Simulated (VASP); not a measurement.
# Al2Zn (P-3m1) in VASP: a series of runs

Runs on Al2Zn. Level: PBEsol. Tasks: single point.

All numbers are computed with VASP 6.6.1; they aren't measurements. Logs are shortened: lines on timing, memory, paths and dates and some standing lists are left out, and cuts for length are marked.

## (1) The cell of the first run

The structure is trigonal, space group P-3m1 (No. 164). The conventional cell has a = 2.735 Å, b = 2.735 Å, c = 7.219 Å, α = 90.00°, β = 90.00°, γ = 120.00°. Within 3.6 Å of Al (site symmetry 3m) lie 9 Al at 2.74 to 2.93 Å and 3 Zn at 2.85 Å. Within 3.6 Å of Zn (site symmetry -3m) lie 6 Zn at 2.74 Å and 6 Al at 2.85 Å.

## (2) Single point, PBEsol (15.59 Å³/atom, c/a of the conventional cell at fixed volume 2.6391)

Contents of INCAR:

```
SYSTEM = Al2Zn
PREC     = Accurate       ! precision mode
ENCUT    = 520            ! plane-wave cutoff, eV
EDIFF    = 1E-6           ! SCF threshold, eV
ISMEAR   = 0              ! smearing method
SIGMA    = 0.15           ! smearing width, eV
LREAL    = .False.        ! projectors in reciprocal space
LASPH    = .True.         ! aspherical terms in the spheres
NELM     = 80             ! most SCF steps
ALGO     = Fast           ! electronic algorithm
ISIF     = 2              ! what is computed and relaxed
LWAVE    = .False.        ! write WAVECAR
LCHARG   = .False.        ! write CHGCAR
GGA      = PS             ! functional
NBANDS   = 16             ! bands
```

Contents of KPOINTS:

```
regular mesh
0
Gamma
  18 18 6
  0 0 0
```

Contents of POSCAR:

```
Al2Zn
1.0
    2.7353070353      0.0000000000      0.0000000000
   -1.3676535177      2.3688453797      0.0000000000
    0.0000000000      0.0000000000      7.2187487970
Al Zn
2 1
Direct
    0.3333333333      0.6666666667      0.3290843613
    0.6666666667      0.3333333333      0.6709156387
    0.0000000000      0.0000000000      0.0000000000
```

Potentials or basis: VASP PAW PBE potentials, release 64 (Al, Zn).

The run is started by

```console
cat potpaw_PBE.64/Al/POTCAR potpaw_PBE.64/Zn/POTCAR > POTCAR
mpirun -np 1 vasp_std > vasp.out
```

OUTCAR:

```text
SYSTEM = Al2Zn
   PREC = Accurate
   ENCUT = 520
   EDIFF = 1E-6
   ISMEAR = 0
   LREAL = .False.
   LASPH = .True.
   NELM = 80
   ISIF = 2
   GGA = PS

 ion  position               nearest neighbor table
   1  0.333  0.667  0.329-   3 2.85   3 2.85   3 2.85   2 2.93   2 2.93   2 2.93
   2  0.667  0.333  0.671-   3 2.85   3 2.85   3 2.85   1 2.93   1 2.93   1 2.93
   3  0.000  0.000  0.000-   1 2.85   2 2.85   2 2.85   1 2.85   2 2.85   1 2.85

  LATTYP: Found a hexagonal cell.
 ALAT       =     2.7353070353
 C/A-ratio  =     2.6391000001

  Lattice vectors:

 A1 = (   2.7353070353,   0.0000000000,   0.0000000000)
 A2 = (  -1.3676535177,   2.3688453797,   0.0000000000)
 A3 = (   0.0000000000,   0.0000000000,   7.2187487970)

Analysis of symmetry for initial positions (statically):
=====================================================================
 Subroutine PRICEL returns:
 Original cell was already a primitive cell.

 Routine SETGRP: Setting up the symmetry group for a
 hexagonal supercell.

 Subroutine GETGRP returns: Found 12 space group operations
 (whereof 12 operations were pure point group operations)
 out of a pool of 24 trial point group operations.

The static configuration has the point symmetry D_3d.

Analysis of symmetry for dynamics (positions and initial velocities):
=====================================================================
 Subroutine PRICEL returns:
 Original cell was already a primitive cell.

 Routine SETGRP: Setting up the symmetry group for a
 hexagonal supercell.

 Subroutine GETGRP returns: Found 12 space group operations
 (whereof 12 operations were pure point group operations)
 out of a pool of 24 trial point group operations.

The dynamic configuration has the point symmetry D_3d.

 Subroutine INISYM returns: Found 12 space group operations
 (whereof 12 operations are pure point group operations),
 and found     1 'primitive' translations

----------------------------------------------------------------------------------------

                                     Primitive cell

  volume of cell :      46.7740

  direct lattice vectors                    reciprocal lattice vectors
     2.735307035  0.000000000  0.000000000     0.365589671  0.211073295  0.000000000
    -1.367653518  2.368845380  0.000000000     0.000000000  0.422146590  0.000000000
     0.000000000  0.000000000  7.218748797     0.000000000  0.000000000  0.138528162

  length of vectors
     2.735307035  2.735307035  7.218748797     0.422146590  0.422146590  0.138528162

  position of ions in fractional coordinates (direct lattice)
     0.333333333  0.666666667  0.329084361
     0.666666667  0.333333333  0.670915639
     0.000000000  0.000000000  0.000000000

  ion indices of the primitive-cell ions
   primitive index   ion index
                 1           1
                 2           2
                 3           3

----------------------------------------------------------------------------------------

 KPOINTS: regular mesh

Automatic generation of k-mesh.
 Grid dimensions read from file:
 generate k-points for:   18   18    6

 Generating k-lattice:

  Cartesian coordinates                     Fractional coordinates (reciprocal lattice)
     0.020310537  0.011726294  0.000000000     0.055555556  0.000000000  0.000000000
     0.000000000  0.023452588  0.000000000     0.000000000  0.055555556  0.000000000
     0.000000000  0.000000000  0.023088027     0.000000000  0.000000000  0.166666667

  Length of vectors
     0.023452588  0.023452588  0.023088027

  Shift w.r.t. Gamma in fractional coordinates (k-lattice)
     0.000000000  0.000000000  0.000000000

 Subroutine IBZKPT returns following result:
 ===========================================

 Found    202 irreducible k-points:

 Following reciprocal coordinates:
            Coordinates               Weight
  0.000000  0.000000  0.000000      1.000000
  0.055556  0.000000  0.000000      6.000000
  0.111111  0.000000  0.000000      6.000000
  0.166667  0.000000  0.000000      6.000000
  0.222222  0.000000  0.000000      6.000000
  0.277778  0.000000  0.000000      6.000000
[... 16 lines left out ...]
  0.333333  0.111111  0.000000     12.000000
  0.388889  0.111111  0.000000     12.000000
 [... further k-points ...]
   k-points           NKPTS =    202   k-points in BZ     NKDIM =    202   number of bands    NBANDS=     16
   number of dos      NEDOS =    301   number of ions     NIONS =      3
   total plane-waves  NPLWV =  21600
   dimension x,y,z NGX =    20 NGY =   20 NGZ =   54
   dimension x,y,z NGXF=    40 NGYF=   40 NGZF=  108
   ions per type =               2   1
   NGX,Y,Z   is equivalent  to a cutoff of  12.16, 12.16, 12.44 a.u.
   NGXF,Y,Z  is equivalent  to a cutoff of  24.31, 24.31, 24.87 a.u.
 SYSTEM =  Al2Zn
   PREC   = accura    normal or accurate (medium, high low for compatibility)
   ISTART =      0    job   : 0-new  1-cont  2-samecut
   ICHARG =      2    charge: 1-file 2-atom 10-const
   ISPIN  =      1    spin polarized calculation?
   LNONCOLLINEAR =      F non collinear calculations
   LSORBIT =      F    spin-orbit coupling
   LASPH  =      T    aspherical Exc in radial PAW
   ENCUT  =  520.0 eV  38.22 Ry    6.18 a.u.   5.09  5.09 13.42*2*pi/ulx,y,z
   NELM   =     80;   NELMIN=  2; NELMDL= -5     # of ELM steps
   EDIFF  = 0.1E-05   stopping-criterion for ELM
   LREAL  =      F    real-space projection
   EDIFFG = 0.1E-04   stopping-criterion for IOM
   NSW    =      0    number of steps for IOM
   IBRION =     -1    ionic relax: 0-MD 1-quasi-New 2-CG
   NFREE  =      0    steps in history (QN), initial steepest desc. (CG)
   ISIF   =      2    stress and relaxation
   ISYM   =      2    0-nonsym 1-usesym 2-fastsym
   POTIM  = 0.5000    time-step for ionic-motion
   TEBEG  =    0.0;   TEEND  =   0.0 temperature during run
   PSTRESS=    0.0 pullay stress
   NELECT =      18.0000    total number of electrons
   NUPDOWN=      -1.0000    fix difference up-down
   EMIN   =  10.00;   EMAX   =-10.00  energy-range for DOS
   EFERMI =   0.00;   METHOD = LEGACY
   ISMEAR =     0;   SIGMA  =   0.15  broadening in eV -4-tet -1-fermi 0-gaus
   EFERMI_NEDOS =   21; number of points for ismear=-14 and -15
   IALGO  =     68    algorithm
   IMIX   =      4    mixing-type and parameters
     AMIX     =   0.40;   BMIX     =  1.00
     AMIX_MAG =   1.60;   BMIX_MAG =  1.00
  volume/ion in A,a.u.               =      15.59       105.22
  Fermi-wavevector in a.u.,A,eV,Ry     =   1.190778  2.250244 19.292408  1.417952
  Thomas-Fermi vector in A             =   2.326855
   LORBIT       =      0    0 simple, 1 ext, 2 COOP (PROOUT), +10 PAW based schemes
   GGA     = PS    functional components
   LHFCALC =     F    Hartree Fock is set to
   AEXX    =    0.0000 exact exchange contribution
   IVDW    =     0    specifies the selected vdW correction
   LEPSILON=     F    determine dielectric tensor
   LRPA    =     F    only Hartree local field effects (RPA)
 non-spin polarized calculation
 RMM-DIIS sequential band-by-band and
 Gauss-broadening in eV      SIGMA  =   0.15
  energy-cutoff  :      520.00
  volume of cell :       46.77
 maximum number of plane-waves:      1275
   NGX = 11   NGY = 11   NGZ = 27

 number of electron      18.0000021 magnetization

 Free energy of the ion-electron system (eV)
  ---------------------------------------------------
  ext. energy  EPLUGINS =         0.00000000
  ---------------------------------------------------
  free energy    TOTEN  =        -9.68045262 eV

  energy without entropy =       -9.66782239  energy(sigma->0) =       -9.67413751

 E-fermi :   6.6730     XC(G=0): -10.8366

 val. band max:        6.6724345453   @ k =   0.2778   0.1667   0.0000
 cond. band min:       6.6752735902   @ k =  -0.0556   0.5000   0.3333
 fundamental gap:      0.0028390449
 Fermi energy:         6.6729506559

 k-point     1 :       0.0000    0.0000    0.0000
  band No.  band energies     occupation
      1      -4.5042      2.00000
      2      -1.9446      2.00000
      3      -1.7986      2.00000
      4      -0.9611      2.00000
      5      -0.9611      2.00000
      6      -0.7204      2.00000
[... 8 lines left out ...]
     15      19.7669      0.00000
     16      19.9792      0.00000

 k-point     2 :       0.0556    0.0000    0.0000
  band No.  band energies     occupation
      1      -4.4221      2.00000
      2      -1.8820      2.00000
      3      -1.7416      2.00000
      4      -0.9712      2.00000
      5      -0.9425      2.00000
      6      -0.6863      2.00000
[... 8 lines left out ...]
     15      20.1352      0.00000
     16      20.3114      0.00000

 k-point     3 :       0.1111    0.0000    0.0000
  band No.  band energies     occupation
      1      -4.1769      2.00000
      2      -1.7114      2.00000
      3      -1.5887      2.00000
      4      -0.9964      2.00000
      5      -0.8887      2.00000
      6      -0.5911      2.00000
[... 8 lines left out ...]
     15      19.5599      0.00000
     16      19.5748      0.00000

 k-point     4 :       0.1667    0.0000    0.0000
  band No.  band energies     occupation
      1      -3.7717      2.00000
      2      -1.4991      2.00000
      3      -1.4069      2.00000
      4      -1.0133      2.00000
      5      -0.8050      2.00000
      6      -0.6067      2.00000
[... 8 lines left out ...]
     15      18.1463      0.00000
     16      18.7760      0.00000
[... 324 lines left out ...]
 k-point    22 :       0.2778    0.1111    0.0000
  band No.  band energies     occupation
      1      -1.6068      2.00000
      2      -1.2883      2.00000
      3      -1.2430      2.00000
      4      -0.7922      2.00000
      5      -0.7076      2.00000
      6      -0.3401      2.00000
[... 8 lines left out ...]
     15      14.0881      0.00000
     16      15.2154      0.00000

 k-point    23 :       0.3333    0.1111    0.0000
  band No.  band energies     occupation
      1      -1.4448      2.00000
      2      -1.2715      2.00000
      3      -1.0030      2.00000
      4      -0.7333      2.00000
      5      -0.5777      2.00000
      6       0.1539      2.00000
[... 8 lines left out ...]
     15      13.7350      0.00000
     16      14.7796      0.00000

 k-point    24 :       0.3889    0.1111    0.0000
  band No.  band energies     occupation
      1      -1.4658      2.00000
      2      -1.2842      2.00000
      3      -0.8669      2.00000
      4      -0.7487      2.00000
      5      -0.4629      2.00000
      6       1.1666      2.00000
[... 8 lines left out ...]
     15      13.5619      0.00000
     16      14.4817      0.00000

 [... further k-points ...]
[... 5 lines left out ...]
  --------------------------------------------------------------------------------------
  -------------------------------------------------------------------------------------
  Total        0.8742624      0.8742624     -0.9695848     -0.0000000      0.0000000     -0.0000000
  in kB       29.9466082     29.9466082    -33.2117416     -0.0000000      0.0000000     -0.0000000
  external PRESSURE =       8.8938250 kB  Pullay stress =       0.0000000 kB

 VOLUME and BASIS-vectors are now :
 -----------------------------------------------------------------------------
  energy-cutoff  :      520.00
  volume of cell :       46.77
      direct lattice vectors                 reciprocal lattice vectors
     2.735307035  0.000000000  0.000000000     0.365589671  0.211073295  0.000000000
    -1.367653518  2.368845380  0.000000000     0.000000000  0.422146590  0.000000000
     0.000000000  0.000000000  7.218748797     0.000000000  0.000000000  0.138528162

 POSITION                                       TOTAL-FORCE (eV/Angst)
 -----------------------------------------------------------------------------------
     -0.00000      1.57923      2.37558        -0.000000      0.000000      0.039373
      1.36765      0.78962      4.84317        -0.000000     -0.000000     -0.039373
      0.00000      0.00000      0.00000         0.000000      0.000000      0.000000
 -----------------------------------------------------------------------------------
    total drift:                                0.000000      0.000000     -0.000000

  FREE ENERGIE OF THE ION-ELECTRON SYSTEM (eV)
  ---------------------------------------------------
  free  energy   TOTEN  =        -9.6804526191 eV

  energy  without entropy=       -9.6678223920  energy(sigma->0) =       -9.67413751
```

Wall time 3.5 min (1 thread of Intel Xeon 8259CL, shared host); peak memory 0.27 GiB.

Results:

```
Free energy            : -9.6805 eV
Pressure               : 0.9 GPa
Largest force          : 0.039 eV/Å
Band gap on the k mesh : zero (bands 9 and 10 overlap by 3.33 eV)
```

Forces in eV/Å, atoms in the order of the input:
```
Al   0.000  0.000  0.039
Al   0.000  0.000 -0.039
Zn   0.000  0.000  0.000
```

Levels at points of the mesh, in eV from the Fermi level:
```
           k point  band 6  band 7  band 8  band 9  band 10  band 11  band 12  band 13
(0.00, 0.00, 0.00)   -7.39   -7.25   -7.25    0.02     0.62    12.72    12.72    12.84
(0.50, 0.00, 0.00)   -4.57   -4.40   -2.51   -1.62    -1.22    -0.53     5.74     6.29
(0.00, 0.00, 0.50)   -7.25   -7.25   -4.64   -4.38     5.94     6.75    13.00    13.00
(0.50, 0.00, 0.50)   -4.40   -3.97   -3.51   -2.96     1.63     1.66     2.04     2.57
```

Caveat: the cell differs from its parent crystal (c/a of the conventional cell at fixed volume 2.6391); the stress differs along the axes, from -3 to 3 GPa; the PAW data sets were made with another functional, which shifts forces and pressure a little.

(Continued in part 2 of 2.)
